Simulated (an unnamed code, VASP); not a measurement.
# CaIrO3: VASP beside the unnamed code, part 2 of 2

Wanted: the spread between two codes on one cell, functional and k mesh.

VASP 6.6.1 and the unnamed code.

So far. Step 2 (unnamed code: single point, PBE, DFT+U): The run ends at a pressure of 4.83 GPa, with forces up to 0.38 eV/Å.

### Step 3. VASP: single point, PBE, DFT+U

Level of this step: PBE, DFT+U (Ir d 2 eV), spin-polarised from a ferromagnetic start; plane waves and PAW (Ca_sv, Ir, O) (VASP).

The same cell, functional, mesh and smearing now go to VASP, with its own data sets and cutoff.

Lines of VASP's logs that name or quote its potential files are left out.

INCAR reads:

```
SYSTEM = CaIrO3
PREC = Normal
ENCUT = 480
EDIFF = 1E-06
NELM = 150
ISMEAR = -1
SIGMA = 0.02
LREAL = .FALSE.
ALGO = Normal
GGA = PE
NBANDS = 47
ISPIN = 2
MAGMOM = 0 0 1 1 0 0 0 0 0 0
LDAU = .TRUE.
LDAUTYPE = 2
LDAUL = -1 2 -1
LDAUU = 0 2 0
LDAUJ = 0 0 0
LDAUPRINT = 1
LASPH = .TRUE.
LMAXMIX = 4
LORBIT = 11
LWAVE = .FALSE.
LCHARG = .TRUE.
KPAR = 4
AMIX = 0.2
BMIX = 1E-04
AMIX_MAG = 0.8
BMIX_MAG = 1E-04
```

POSCAR reads:

```
CaIrO3
1.0
    1.5733000000     -4.9345000000      0.0000000000
    1.5733000000      4.9345000000      0.0000000000
    0.0000000000      0.0000000000      7.3019000000
Ca Ir O
2 2 6
Direct
    0.2498000000      0.7502000000      0.2500000000
    0.7502000000      0.2498000000      0.7500000000
    0.0000000000      0.0000000000      0.0000000000
    0.0000000000      0.0000000000      0.5000000000
    0.9244000000      0.0756000000      0.2500000000
    0.0756000000      0.9244000000      0.7500000000
    0.6276000000      0.3724000000      0.4495000000
    0.3724000000      0.6276000000      0.9495000000
    0.3724000000      0.6276000000      0.5505000000
    0.6276000000      0.3724000000      0.0505000000
```

KPOINTS reads:

```
Automatic mesh
0
Gamma
8 8 4
0 0 0
```

The projector-augmented-wave data sets are Ca_sv, Ir and O (PBE family, release 64).

Started as:

```console
> mpirun -np 4 vasp_std
```

Numbers of over 12 decimals in the logs are rounded to 6 here.

What it wrote:

```text
[banner, memory and clock lines left out]
running    4 mpi-ranks, on    1 nodes
 distrk:  each k-point on    1 cores,    4 groups
 distr:  one band on    1 cores,    1 groups

 POSCAR found type information on POSCAR CaIrO
 POSCAR found :  3 types and      10 ions
 LDA part: xc-table for (Slater+PW92), standard interpolation
 POSCAR, INCAR and KPOINTS ok, starting setup
 FFT: planning ... GRIDC
 FFT: planning ... GRID_SOFT
 FFT: planning ... GRID
 WAVECAR not read
 entering main loop
       N       E                     dE             d eps       ncg     rms          rms(c)
DAV:   1     0.820180635048E+03    0.82018E+03   -0.35860E+04 11980   0.151E+03
DAV:   2     0.263648789374E+02   -0.79382E+03   -0.75826E+03 12265   0.460E+02
DAV:   3    -0.731282823008E+02   -0.99493E+02   -0.97528E+02 17544   0.155E+02
DAV:   4    -0.770135956908E+02   -0.38853E+01   -0.38538E+01 18072   0.305E+01
DAV:   5    -0.772049717064E+02   -0.19138E+00   -0.19120E+00 19751   0.528E+00    0.539E+01
DAV:   6    -0.646316876653E+02    0.12573E+02   -0.30424E+01 17953   0.336E+01    0.300E+01
DAV:   7    -0.645423853113E+02    0.89302E-01   -0.67608E+00 17542   0.153E+01    0.223E+01
DAV:   8    -0.645279742894E+02    0.14411E-01   -0.77619E-01 16449   0.735E+00    0.117E+01
DAV:   9    -0.645904262091E+02   -0.62452E-01   -0.15099E-01 17580   0.377E+00    0.600E+00
DAV:  10    -0.645915607133E+02   -0.11345E-02   -0.97704E-02 16785   0.271E+00    0.957E-01
DAV:  11    -0.645933139142E+02   -0.17532E-02   -0.13358E-02 14947   0.664E-01    0.527E-01
DAV:  12    -0.645944224721E+02   -0.11086E-02   -0.19121E-03 15321   0.254E-01    0.418E-01
DAV:  13    -0.645950218835E+02   -0.59941E-03   -0.11861E-03 15905   0.252E-01    0.229E-01
DAV:  14    -0.645951568770E+02   -0.13499E-03   -0.47944E-04 14148   0.119E-01    0.138E-01
DAV:  15    -0.645951389909E+02    0.17886E-04   -0.18533E-04 15562   0.784E-02    0.581E-02
DAV:  16    -0.645951487278E+02   -0.97368E-05   -0.59946E-05 15868   0.490E-02    0.216E-02
DAV:  17    -0.645951468141E+02    0.19137E-05   -0.82299E-06 14633   0.211E-02    0.295E-02
DAV:  18    -0.645951461557E+02    0.65839E-06   -0.36231E-06 11573   0.127E-02
   1 F= -.64595146E+02 E0= -.64593101E+02  d E =-.408987E-02  mag=     2.0000
```

Hardware: 4 MPI ranks of Intel Xeon 6975P-C (Granite Rapids), shared host.

OUTCAR, selected parts (step 3):

```text
ion  position               nearest neighbor table
   1  0.250  0.750  0.250-   5 2.33   5 2.33  10 2.46   7 2.46   7 2.46  10 2.46   9 2.51   8 2.51
                             4 3.07   3 3.07
   2  0.750  0.250  0.750-   6 2.33   6 2.33   8 2.46   8 2.46   9 2.46   9 2.46  10 2.51   7 2.51
                             4 3.07   3 3.07
   3  0.000  0.000  0.000-   5 1.97   6 1.97  10 2.05   8 2.05  10 2.05   8 2.05   1 3.07   2 3.07

  LATTYP: Found a base centered orthorhombic cell.
 ALAT       =     3.1466000000
 B/A-ratio  =     3.1364011949
 C/A-ratio  =     2.3205682324

 Subroutine GETGRP returns: Found  8 space group operations
 (whereof  4 operations were pure point group operations)

The static configuration has the point symmetry C_2h.
 The point group associated with its full space group is D_2h.

 Found     63 irreducible k-points:

   k-points           NKPTS =     63   k-points in BZ     NKDIM =     63   number of bands    NBANDS=     47

   dimension x,y,z NGX =    28 NGY =   28 NGZ =   40
   dimension x,y,z NGXF=    56 NGYF=   56 NGZF=   80

   ENCUT  =  480.0 eV  35.28 Ry    5.94 a.u.   9.25  9.25 13.04*2*pi/ulx,y,z

   NELECT =      74.0000    total number of electrons

 k-points in reciprocal lattice and weights: Automatic mesh
   0.00000000  0.00000000  0.00000000       0.004
   0.12500000  0.00000000  0.00000000       0.016
   0.25000000  0.00000000  0.00000000       0.016
   0.37500000  0.00000000  0.00000000       0.016
   0.50000000  0.00000000  0.00000000       0.008
   0.12500000  0.12500000  0.00000000       0.008
   0.25000000  0.12500000  0.00000000       0.016
   0.37500000  0.12500000  0.00000000       0.016
   0.50000000  0.12500000  0.00000000       0.016
[...]
-0.37500000  0.37500000  0.50000000       0.008
   0.50000000  0.50000000  0.50000000       0.004

atom =   3  type =  2  l = 2

 onsite density matrix

spin component  1

  0.5132  0.0000  0.0000  0.1396  0.0000
  0.0000  0.8302 -0.1788  0.0000  0.0219
  0.0000 -0.1788  0.6320  0.0000  0.0536
  0.1396  0.0000  0.0000  0.9243  0.0000
  0.0000  0.0219  0.0536  0.0000  0.9270

spin component  2

  0.4549  0.0000  0.0000  0.0076  0.0000
  0.0000  0.7460 -0.1282  0.0000  0.0586
  0.0000 -0.1282  0.5919  0.0000  0.0279
  0.0076  0.0000  0.0000  0.4987  0.0000
  0.0000  0.0586  0.0279  0.0000  0.9031

 occupancies and eigenvectors

[...]
o =  0.8056  v =  0.0000  0.0000  0.0000  0.0000  0.0000  0.0000  0.7909  0.5171  0.0000  0.3272      0.0000  0.0000  0.0000  0.0000  0.0000  0.0000  0.0000  0.0000  0.0000  0.0000
  o =  0.9233  v =  0.0000  0.0000  0.0000  0.0000  0.0000  0.0000 -0.3498 -0.0567  0.0000  0.9351      0.0000  0.0000  0.0000  0.0000  0.0000  0.0000  0.0000  0.0000  0.0000  0.0000
  o =  0.9271  v = -0.0000 -0.6508 -0.2652  0.0000  0.7114  0.0000  0.0000  0.0000  0.0000  0.0000      0.0000  0.0000  0.0000  0.0000  0.0000  0.0000  0.0000  0.0000  0.0000  0.0000
  o =  0.9435  v = -0.0000 -0.5712 -0.4463  0.0000 -0.6889  0.0000  0.0000  0.0000  0.0000  0.0000      0.0000  0.0000  0.0000  0.0000  0.0000  0.0000  0.0000  0.0000  0.0000  0.0000
  o =  0.9672  v = -0.2940  0.0000  0.0000  0.9558  0.0000  0.0000  0.0000  0.0000  0.0000  0.0000      0.0000  0.0000  0.0000  0.0000  0.0000  0.0000  0.0000  0.0000  0.0000  0.0000

 average (electrostatic) potential at core
       1 -42.7086       2 -42.7086       3 -53.7128       4 -53.7128       5 -70.3058
       6 -70.3058       7 -70.0316       8 -70.0316       9 -70.0316      10 -70.0316

 E-fermi :   5.3436

 spin component 1
 k-point     1 :       0.0000    0.0000    0.0000
  band No.  band energies     occupation
    ...
     34       3.3376      1.00000
     35       3.5533      1.00000
     36       4.7693      1.00000
     37       4.8053      1.00000
     38       5.0343      1.00000
     39       7.9902      0.00000
     40       8.4231      0.00000
     41       8.7292      0.00000
     42       9.0582      0.00000
     43       9.6763      0.00000
    ...

 k-point     2 :       0.1250    0.0000    0.0000
  band No.  band energies     occupation
    ...
     34       3.9290      1.00000
     35       4.0787      1.00000
     36       4.6324      1.00000
     37       4.6443      1.00000
     38       4.9996      1.00000
     39       7.9692      0.00000
     40       8.2524      0.00000
     41       8.4688      0.00000
     42       9.1475      0.00000
     43      10.1585      0.00000
    ...

 k-point     3 :       0.2500    0.0000    0.0000
  band No.  band energies     occupation
    ...
     34       4.1491      1.00000
     35       4.3098      1.00000
     36       4.3291      1.00000
     37       4.4065      1.00000
     38       4.9676      1.00000
     39       7.9367      0.00000
     40       8.0854      0.00000
     41       8.1299      0.00000
     42       9.4209      0.00000
     43      10.8691      0.00000
    ...

 k-point     4 :       0.3750    0.0000    0.0000
  band No.  band energies     occupation
    ...
     34       3.7962      1.00000
     35       3.9475      1.00000
     36       3.9651      1.00000
     37       4.6950      1.00000
     38       5.0596      1.00000
     39       7.8990      0.00000
     40       7.9521      0.00000
     41       8.0942      0.00000
     42       9.8143      0.00000
     43      11.0832      0.00000
    ...

 k-point     5 :       0.5000    0.0000    0.0000
  band No.  band energies     occupation
    ...
     34       3.3903      1.00000
     35       3.4963      1.00000
     36       3.6459      1.00000
     37       4.8141      1.00000
     38       5.1306      0.99998
     39       7.8490      0.00000
     40       7.8928      0.00000
     41       8.1329      0.00000
     42      10.0735      0.00000
     43      11.0748      0.00000
    ...

 k-point     6 :       0.1250    0.1250    0.0000
  band No.  band energies     occupation
    ...
     34       4.1719      1.00000
     35       4.2966      1.00000
     36       4.3546      1.00000
     37       4.3700      1.00000
     38       4.9483      1.00000
     39       7.9544      0.00000
     40       8.1496      0.00000
     41       8.2254      0.00000
     42       9.3794      0.00000
     43      10.8899      0.00000
    ...

  Total        4.3517807      2.1957923      4.0878873      0.0000000      0.0000000      0.0000000
  in kB       61.4974370     31.0299637     57.7682117      0.0000000      0.0000000      0.0000000
  external PRESSURE =      50.0985374 kB  Pullay stress =       0.0000000 kB

  energy-cutoff  :      480.00
  volume of cell :      113.38
      direct lattice vectors                 reciprocal lattice vectors
     1.573300000 -4.934500000  0.000000000     0.317803343 -0.101327389  0.000000000
     1.573300000  4.934500000  0.000000000     0.317803343  0.101327389  0.000000000
     0.000000000  0.000000000  7.301900000     0.000000000  0.000000000  0.136950657

 POSITION                                       TOTAL-FORCE (eV/Angst)
 -----------------------------------------------------------------------------------
      1.57330      2.46922      1.82547         0.000000      0.053516      0.000000
      1.57330     -2.46922      5.47642         0.000000     -0.053516      0.000000
      0.00000      0.00000      0.00000         0.000000     -0.000000      0.000000
      0.00000      0.00000      3.65095         0.000000     -0.000000      0.000000
      1.57330     -4.18840      1.82547         0.000000      0.366006      0.000000
      1.57330      4.18840      5.47642         0.000000     -0.366006     -0.000000
      1.57330     -1.25928      3.28220         0.000000      0.020924      0.000033
      1.57330      1.25928      6.93315         0.000000     -0.020924      0.000033
      1.57330      1.25928      4.01970         0.000000     -0.020924     -0.000033
      1.57330     -1.25928      0.36875         0.000000      0.020924     -0.000033
 -----------------------------------------------------------------------------------
    total drift:                                0.000000     -0.000000      0.000000

  FREE ENERGIE OF THE ION-ELECTRON SYSTEM (eV)
  ---------------------------------------------------
  free  energy   TOTEN  =       -64.5951461557 eV

  energy  without entropy=      -64.5910562823  energy(sigma->0) =      -64.59310122

 total charge
# of ion       s       p       d       tot
------------------------------------------
    1        2.030   5.872   0.284   8.186
    2        2.030   5.872   0.284   8.186
    3        0.618   0.796   6.958   8.372
    4        0.618   0.796   6.958   8.372
    5        1.562   3.480   0.000   5.042
    6        1.562   3.480   0.000   5.042
    7        1.562   3.436   0.000   4.999
    8        1.562   3.436   0.000   4.999
    9        1.562   3.436   0.000   4.999
   10        1.562   3.436   0.000   4.999
--------------------------------------------------
tot         14.670  34.040  14.482  63.193

 magnetization (x)
# of ion       s       p       d       tot
------------------------------------------
    1        0.003   0.003   0.002   0.008
    2        0.003   0.003   0.002   0.008
    3        0.004   0.003   0.630   0.637
    4        0.004   0.003   0.630   0.637
    5        0.002   0.149   0.000   0.152
    6        0.002   0.149   0.000   0.152
    7        0.002   0.076   0.000   0.078
    8        0.002   0.076   0.000   0.078
    9        0.002   0.076   0.000   0.078
   10        0.002   0.076   0.000   0.078
--------------------------------------------------
tot          0.025   0.614   1.265   1.905

[... 6 further parts left out ...]
```

The run ends at a pressure of 5.01 GPa, with forces up to 0.37 eV/Å.

### Step 4. Differences

Known differences besides the PAW data sets themselves: U acts on the PAW sphere in VASP and on atomic orbitals in the unnamed code, so only states and trends compare; the data sets hold 90 valence electrons in the unnamed code (default PAW (the set named soft_2) files) and 74 in VASP; the cutoff is 420 eV in the unnamed code and 480 eV in VASP (PREC = Normal); site moments are counted in spheres of each program's own size. Total energies have different zeros and are not compared.

The two programs side by side:

| quantity | unnamed code | VASP | difference |
| --- | --- | --- | --- |
| pressure (GPa) | 4.83 | 5.01 | -0.18 |
| total moment (μB) | 2.00 | 2.00 | 0.00 |
| moment on Ir4 (μB) | 0.42 | 0.64 | -0.21 |
| moment on Ir3 (μB) | 0.42 | 0.64 | -0.21 |
| moment on O6 (μB) | 0.17 | 0.15 | +0.02 |
| moment on O5 (μB) | 0.17 | 0.15 | +0.02 |
| moment on O7 (μB) | 0.09 | 0.08 | +0.01 |
| moment on O8 (μB) | 0.09 | 0.08 | +0.01 |
| moment on O10 (μB) | 0.09 | 0.08 | +0.01 |
| moment on O9 (μB) | 0.09 | 0.08 | +0.01 |

Forces (eV/Å; atoms numbered as in POSCAR):

| atom | unnamed code x, y, z | VASP x, y, z |
| --- | --- | --- |
| Ca1 | 0.000, 0.020, 0.000 | 0.000, 0.054, 0.000 |
| Ca2 | 0.000, -0.020, 0.000 | 0.000, -0.054, 0.000 |
| Ir3 | 0.000, 0.000, 0.000 | 0.000, 0.000, 0.000 |
| Ir4 | 0.000, 0.000, 0.000 | 0.000, 0.000, 0.000 |
| O5 | 0.000, 0.384, 0.000 | 0.000, 0.366, 0.000 |
| O6 | 0.000, -0.384, 0.000 | 0.000, -0.366, 0.000 |
| O7 | 0.000, 0.054, -0.007 | 0.000, 0.021, 0.000 |
| O8 | 0.000, -0.054, -0.007 | 0.000, -0.021, 0.000 |
| O9 | 0.000, -0.054, 0.007 | 0.000, -0.021, 0.000 |
| O10 | 0.000, 0.054, 0.007 | 0.000, 0.021, 0.000 |

The forces differ by 16 meV/Å r.m.s., which is 16.4 % of the r.m.s. force of 0.10 eV/Å (both taken over all components). The unnamed code's pressure holds a Pulay correction of 0.65 GPa; VASP's holds none.

### Step 5. Results

| Quantity | Value |
| --- | --- |
| difference in moment on Ir4 (single point, PBE, DFT+U) | -0.21 μB |

**Reading.** The difference in moment on Ir4 is -0.21 μB (single point, PBE, DFT+U). How closely two codes agree says nothing of how well the functional describes the real material.

[Lines on the potential files, build, host, timing and source positions are cut from VASP's logs without a mark.]

[Logs are printed without paths, hosts, clocks, repeated set-up lines and the standing remarks that a program may print on its own settings, such as how far it seeks lower states.]

[Hosts, paths, dates, database ids (printed as entryN), source tags and the programs' standing remarks are cut or masked in the printed files.]
